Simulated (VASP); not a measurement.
# ZrSeS (P3m1) in VASP: single point with PBEsol

Aim: the single point of ZrSeS with PBEsol.

Program: VASP 6.6.1. These are calculated values, not measurements. Logs are shortened: lines on timing, memory, paths and dates and some standing lists are left out, and cuts for length are marked.

### 1 The cell of the first run

Symmetry: P3m1, No. 156, trigonal system. The conventional cell has a = 3.750 Å, b = 3.750 Å, c = 6.235 Å, α = 90.00°, β = 90.00°, γ = 120.00°. Zr (site symmetry 3m) has 3 S at 2.57 Å and 3 Se at 2.70 Å within 3.4 Å. Se (site symmetry 3m) has 3 Zr at 2.70 Å and 6 S at 3.70 to 3.89 Å and 6 Se at 3.75 Å within 3.9 Å. Within 3.4 Å of S (site symmetry 3m) lie 3 Zr at 2.57 Å.

### 2 Single point, PBEsol

INCAR

```
SYSTEM = ZrSeS
PREC = Accurate
ENCUT = 500
EDIFF = 1E-6
ISMEAR = 0
SIGMA = 0.01
LREAL = .False.
LASPH = .True.
NELM = 120
ALGO = Normal
ISIF = 2
LWAVE = .False.
LCHARG = .False.
GGA = PS
NBANDS = 19
GGA_COMPAT = .False.
```

KPOINTS

```
regular mesh
0
Gamma
  6 6 4
  0 0 0
```

POSCAR

```
ZrSeS
1.0
    3.7500240000      0.0000000000      0.0000000000
   -1.8750120000      3.2476160000      0.0000000000
    0.0000000000      0.0000000000      6.2348210000
Zr Se S
1 1 1
Direct
    0.6666666667      0.3333333333      0.0125100000
    0.3333333333      0.6666666667      0.7533780000
    0.0000000000      0.0000000000      0.2341120000
```

Potentials or basis: VASP PAW PBE potentials, release 64 (Zr_sv, Se, S).

Started as:

```bash
cat potpaw_PBE.64/Zr_sv/POTCAR potpaw_PBE.64/Se/POTCAR potpaw_PBE.64/S/POTCAR > POTCAR
mpirun -np 1 vasp_std > vasp.out
```

OUTCAR:

```text
SYSTEM = ZrSeS
   PREC = Accurate
   ENCUT = 500
   EDIFF = 1E-6
   ISMEAR = 0
   LREAL = .False.
   LASPH = .True.
   NELM = 120
   ISIF = 2
   GGA = PS

 ion  position               nearest neighbor table
   1  0.667  0.333  0.013-   3 2.57   3 2.57   3 2.57   2 2.70   2 2.70   2 2.70
   2  0.333  0.667  0.753-   1 2.70   1 2.70   1 2.70
   3  0.000  0.000  0.234-   1 2.57   1 2.57   1 2.57

  LATTYP: Found a hexagonal cell.
 ALAT       =     3.7500240000
 C/A-ratio  =     1.6626082926

  Lattice vectors:

 A1 = (   3.7500240000,   0.0000000000,   0.0000000000)
 A2 = (  -1.8750120000,   3.2476160000,   0.0000000000)
 A3 = (   0.0000000000,   0.0000000000,   6.2348210000)

Analysis of symmetry for initial positions (statically):
=====================================================================
 Subroutine PRICEL returns:
 Original cell was already a primitive cell.

 Routine SETGRP: Setting up the symmetry group for a
 hexagonal supercell.

 Subroutine GETGRP returns: Found  6 space group operations
 (whereof  6 operations were pure point group operations)
 out of a pool of 24 trial point group operations.

The static configuration has the point symmetry C_3v.

Analysis of symmetry for dynamics (positions and initial velocities):
=====================================================================
 Subroutine PRICEL returns:
 Original cell was already a primitive cell.

 Routine SETGRP: Setting up the symmetry group for a
 hexagonal supercell.

 Subroutine GETGRP returns: Found  6 space group operations
 (whereof  6 operations were pure point group operations)
 out of a pool of 24 trial point group operations.

The dynamic configuration has the point symmetry C_3v.

 Subroutine INISYM returns: Found  6 space group operations
 (whereof  6 operations are pure point group operations),
 and found     1 'primitive' translations

----------------------------------------------------------------------------------------

                                     Primitive cell

  volume of cell :      75.9316

  direct lattice vectors                    reciprocal lattice vectors
     3.750024000  0.000000000  0.000000000     0.266664960  0.153959089  0.000000000
    -1.875012000  3.247616000  0.000000000     0.000000000  0.307918178  0.000000000
     0.000000000  0.000000000  6.234821000     0.000000000  0.000000000  0.160389528

  length of vectors
     3.750024000  3.750023958  6.234821000     0.307918174  0.307918178  0.160389528

  position of ions in fractional coordinates (direct lattice)
     0.666666667  0.333333333  0.012510000
     0.333333333  0.666666667  0.753378000
     0.000000000  0.000000000  0.234112000

  ion indices of the primitive-cell ions
   primitive index   ion index
                 1           1
                 2           2
                 3           3

----------------------------------------------------------------------------------------

 KPOINTS: regular mesh

Automatic generation of k-mesh.
 Grid dimensions read from file:
 generate k-points for:    6    6    4

 Generating k-lattice:

  Cartesian coordinates                     Fractional coordinates (reciprocal lattice)
     0.044444160  0.025659848  0.000000000     0.166666667  0.000000000  0.000000000
     0.000000000  0.051319696  0.000000000     0.000000000  0.166666667  0.000000000
     0.000000000  0.000000000  0.040097382     0.000000000  0.000000000  0.250000000

  Length of vectors
     0.051319696  0.051319696  0.040097382

  Shift w.r.t. Gamma in fractional coordinates (k-lattice)
     0.000000000  0.000000000  0.000000000

 Subroutine IBZKPT returns following result:
 ===========================================

 Found     24 irreducible k-points:

 Following reciprocal coordinates:
            Coordinates               Weight
  0.000000  0.000000  0.000000      1.000000
  0.166667  0.000000  0.000000      6.000000
  0.333333  0.000000  0.000000      6.000000
  0.500000  0.000000  0.000000      3.000000
  0.166667  0.166667  0.000000      6.000000
  0.333333  0.166667  0.000000     12.000000
[... 16 lines left out ...]
  0.333333  0.166667  0.500000     12.000000
  0.333333  0.333333  0.500000      2.000000
   k-points           NKPTS =     24   k-points in BZ     NKDIM =     24   number of bands    NBANDS=     19
   number of dos      NEDOS =    301   number of ions     NIONS =      3
   total plane-waves  NPLWV =  37632
   dimension x,y,z NGX =    28 NGY =   28 NGZ =   48
   dimension x,y,z NGXF=    56 NGYF=   56 NGZF=   96
   ions per type =               1   1   1
   NGX,Y,Z   is equivalent  to a cutoff of  12.41, 12.41, 12.80 a.u.
   NGXF,Y,Z  is equivalent  to a cutoff of  24.83, 24.83, 25.60 a.u.
 SYSTEM =  ZrSeS
   PREC   = accura    normal or accurate (medium, high low for compatibility)
   ISTART =      0    job   : 0-new  1-cont  2-samecut
   ICHARG =      2    charge: 1-file 2-atom 10-const
   ISPIN  =      1    spin polarized calculation?
   LNONCOLLINEAR =      F non collinear calculations
   LSORBIT =      F    spin-orbit coupling
   LASPH  =      T    aspherical Exc in radial PAW
   ENCUT  =  500.0 eV  36.75 Ry    6.06 a.u.   6.84  6.84 11.37*2*pi/ulx,y,z
   NELM   =    120;   NELMIN=  2; NELMDL= -5     # of ELM steps
   EDIFF  = 0.1E-05   stopping-criterion for ELM
   LREAL  =      F    real-space projection
   EDIFFG = 0.1E-04   stopping-criterion for IOM
   NSW    =      0    number of steps for IOM
   IBRION =     -1    ionic relax: 0-MD 1-quasi-New 2-CG
   NFREE  =      0    steps in history (QN), initial steepest desc. (CG)
   ISIF   =      2    stress and relaxation
   ISYM   =      2    0-nonsym 1-usesym 2-fastsym
   POTIM  = 0.5000    time-step for ionic-motion
   TEBEG  =    0.0;   TEEND  =   0.0 temperature during run
   PSTRESS=    0.0 pullay stress
   NELECT =      24.0000    total number of electrons
   NUPDOWN=      -1.0000    fix difference up-down
   EMIN   =  10.00;   EMAX   =-10.00  energy-range for DOS
   EFERMI =   0.00;   METHOD = LEGACY
   ISMEAR =     0;   SIGMA  =   0.01  broadening in eV -4-tet -1-fermi 0-gaus
   EFERMI_NEDOS =   21; number of points for ismear=-14 and -15
   IALGO  =     38    algorithm
   IMIX   =      4    mixing-type and parameters
     AMIX     =   0.40;   BMIX     =  1.00
     AMIX_MAG =   1.60;   BMIX_MAG =  1.00
  volume/ion in A,a.u.               =      25.31       170.80
  Fermi-wavevector in a.u.,A,eV,Ry     =   1.115161  2.107349 16.919996  1.243585
  Thomas-Fermi vector in A             =   2.251763
   LORBIT       =      0    0 simple, 1 ext, 2 COOP (PROOUT), +10 PAW based schemes
   GGA     = PS    functional components
   LHFCALC =     F    Hartree Fock is set to
   AEXX    =    0.0000 exact exchange contribution
   IVDW    =     0    specifies the selected vdW correction
   LEPSILON=     F    determine dielectric tensor
   LRPA    =     F    only Hartree local field effects (RPA)
 non-spin polarized calculation
 Gauss-broadening in eV      SIGMA  =   0.01
  energy-cutoff  :      500.00
  volume of cell :       75.93
 maximum number of plane-waves:      1943
   NGX = 13   NGY = 13   NGZ = 23

 number of electron      24.0000000 magnetization

 Free energy of the ion-electron system (eV)
  ---------------------------------------------------
  ext. energy  EPLUGINS =         0.00000000
  ---------------------------------------------------
  free energy    TOTEN  =       -21.64746130 eV

  energy without entropy =      -21.64746130  energy(sigma->0) =      -21.64746130

 E-fermi :   4.0294     XC(G=0):  -9.4483

 val. band max:        3.9426983946   @ k =   0.0000   0.0000   0.0000
 cond. band min:       4.5538078692   @ k =   0.5000   0.0000   0.5000
 fundamental gap:      0.6111094746
 Fermi energy:         4.0294453248

 k-point     1 :       0.0000    0.0000    0.0000
  band No.  band energies     occupation
      1     -45.2607      2.00000
      2     -23.3439      2.00000
      3     -23.2162      2.00000
      4     -23.2162      2.00000
      5      -8.9683      2.00000
      6      -7.7088      2.00000
[... 11 lines left out ...]
     18       8.7630      0.00000
     19       9.3603      0.00000

 k-point     2 :       0.1667    0.0000    0.0000
  band No.  band energies     occupation
      1     -45.2571      2.00000
      2     -23.3322      2.00000
      3     -23.2700      2.00000
      4     -23.2278      2.00000
      5      -8.7167      2.00000
      6      -7.7433      2.00000
[... 11 lines left out ...]
     18       9.9746      0.00000
     19      10.9329      0.00000

 k-point     3 :       0.3333    0.0000    0.0000
  band No.  band energies     occupation
      1     -45.2499      2.00000
      2     -23.3767      2.00000
      3     -23.3074      2.00000
      4     -23.2509      2.00000
      5      -8.1915      2.00000
      6      -7.7771      2.00000
[... 11 lines left out ...]
     18      10.7443      0.00000
     19      11.4226      0.00000

 k-point     4 :       0.5000    0.0000    0.0000
  band No.  band energies     occupation
      1     -45.2464      2.00000
      2     -23.4285      2.00000
      3     -23.2955      2.00000
      4     -23.2624      2.00000
      5      -8.0198      2.00000
      6      -7.6599      2.00000
[... 11 lines left out ...]
     18      10.0686      0.00000
     19      11.2142      0.00000

 k-point     5 :       0.1667    0.1667    0.0000
  band No.  band energies     occupation
      1     -45.2517      2.00000
      2     -23.3397      2.00000
      3     -23.3143      2.00000
      4     -23.2553      2.00000
      5      -8.3122      2.00000
      6      -7.7888      2.00000
[... 11 lines left out ...]
     18      11.3500      0.00000
     19      12.3840      0.00000
[... 334 lines left out ...]
      2     -23.4284      2.00000
      3     -23.2956      2.00000
      4     -23.2624      2.00000
      5      -8.0814      2.00000
      6      -7.5821      2.00000
[... 11 lines left out ...]
     18       9.6887      0.00000
     19      10.4595      0.00000

 k-point    22 :       0.1667    0.1667    0.5000
  band No.  band energies     occupation
      1     -45.2517      2.00000
      2     -23.3397      2.00000
      3     -23.3145      2.00000
      4     -23.2552      2.00000
      5      -8.1632      2.00000
      6      -7.9545      2.00000
[... 11 lines left out ...]
     18      11.6152      0.00000
     19      12.0553      0.00000

 k-point    23 :       0.3333    0.1667    0.5000
  band No.  band energies     occupation
      1     -45.2464      2.00000
      2     -23.4006      2.00000
      3     -23.2973      2.00000
      4     -23.2894      2.00000
      5      -7.9778      2.00000
      6      -7.7020      2.00000
[... 11 lines left out ...]
     18      10.5298      0.00000
     19      11.2078      0.00000

 k-point    24 :       0.3333    0.3333    0.5000
  band No.  band energies     occupation
      1     -45.2446      2.00000
      2     -23.3659      2.00000
      3     -23.3576      2.00000
      4     -23.2903      2.00000
      5      -7.8274      2.00000
      6      -7.7104      2.00000
[... 11 lines left out ...]
     18      11.5685      0.00000
     19      11.6521      0.00000

------------------------ aborting loop because EDIFF is reached ----------------------------------------

  FORCE on cell =-STRESS in cart. coord.  units (eV):
  Direction    XX          YY          ZZ          XY          YZ          ZX
  --------------------------------------------------------------------------------------
  -------------------------------------------------------------------------------------
  Total       -1.3150941     -1.3150941     -0.6102018      0.0000000      0.0000000     -0.0000000
  in kB      -27.7488322    -27.7488313    -12.8754192      0.0000000      0.0000000     -0.0000000
  external PRESSURE =     -22.7910276 kB  Pullay stress =       0.0000000 kB

 VOLUME and BASIS-vectors are now :
 -----------------------------------------------------------------------------
  energy-cutoff  :      500.00
  volume of cell :       75.93
      direct lattice vectors                 reciprocal lattice vectors
     3.750024000  0.000000000  0.000000000     0.266664960  0.153959089  0.000000000
    -1.875012000  3.247616000  0.000000000     0.000000000  0.307918178  0.000000000
     0.000000000  0.000000000  6.234821000     0.000000000  0.000000000  0.160389528

 POSITION                                       TOTAL-FORCE (eV/Angst)
 -----------------------------------------------------------------------------------
      1.87501      1.08254      0.07800         0.000000     -0.000000      0.085376
     -0.00000      2.16508      4.69718        -0.000000      0.000000      0.079038
      0.00000      0.00000      1.45965         0.000000      0.000000     -0.164414
 -----------------------------------------------------------------------------------
    total drift:                               -0.000000      0.000000      0.000434

  FREE ENERGIE OF THE ION-ELECTRON SYSTEM (eV)
  ---------------------------------------------------
  free  energy   TOTEN  =       -21.6474612974 eV

  energy  without entropy=      -21.6474612974  energy(sigma->0) =      -21.64746130
```

It took 65 s on 1 thread of AMD EPYC 7R13, shared host; peak memory 0.17 GiB.

Results:

```yaml
Free_energy: -21.6475 eV
Pressure: -2.3 GPa
Largest_force: 0.164 eV/Å
Band_gap_on_the_k_mesh: 0.61 eV (least direct gap 1.21 eV)
```

Forces on the atoms (eV/Å):
```
Zr   0.000  0.000  0.085
Se   0.000  0.000  0.079
S    0.000  0.000 -0.164
```

Caveat: semilocal functionals underestimate gaps, and a narrow one can read as zero; the PAW data sets were made with another functional, which shifts forces and pressure a little; this functional lacks dispersion, which binds layers or chains, so the pressure and a relaxed spacing across them are unreliable.
